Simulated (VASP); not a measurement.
Os4Ru3, 7 atoms in the cell. The cell holds a slab with vacuum, 7 atoms: a = 2.727 Å, b = 2.727 Å, c = 27.901 Å, α = 90.00°, β = 90.00°, γ = 120.00°. 

| Item | Value |
| --- | --- |
| Program | VASP 6.6.1 |
| Task | work function |
| Functional | PBE |
| Potentials or basis | VASP PAW PBE potentials, release 64 (Os, Ru_pv) |
| Cutoff | 520 eV |
| k mesh | 11 × 11 × 1 |
| Occupations | fermi-dirac, width 0.05 eV |
| Spin | no spin polarisation |
| Dipole correction | yes |
| Further INCAR settings | ALGO = Normal; EDIFF = 1e-06; EFIELD = 0 |

Potentials or basis: VASP PAW PBE potentials, release 64 (Os, Ru_pv).

Command:

```sh
$ cat potpaw_PBE.64/Os/POTCAR potpaw_PBE.64/Ru_pv/POTCAR > POTCAR
$ mpirun -np 1 vasp_std > vasp.out
```

Hardware: 1 thread of Intel(R) Xeon(R) 6975P-C (Granite Rapids) (shared host).

Q: Estimate the wall time of this run.

A: Run time: 3 min on 1 thread of Intel(R) Xeon(R) 6975P-C (Granite Rapids), on a shared host, peak memory 0.32 GiB. Counts: scf iterations 33, k points 16.
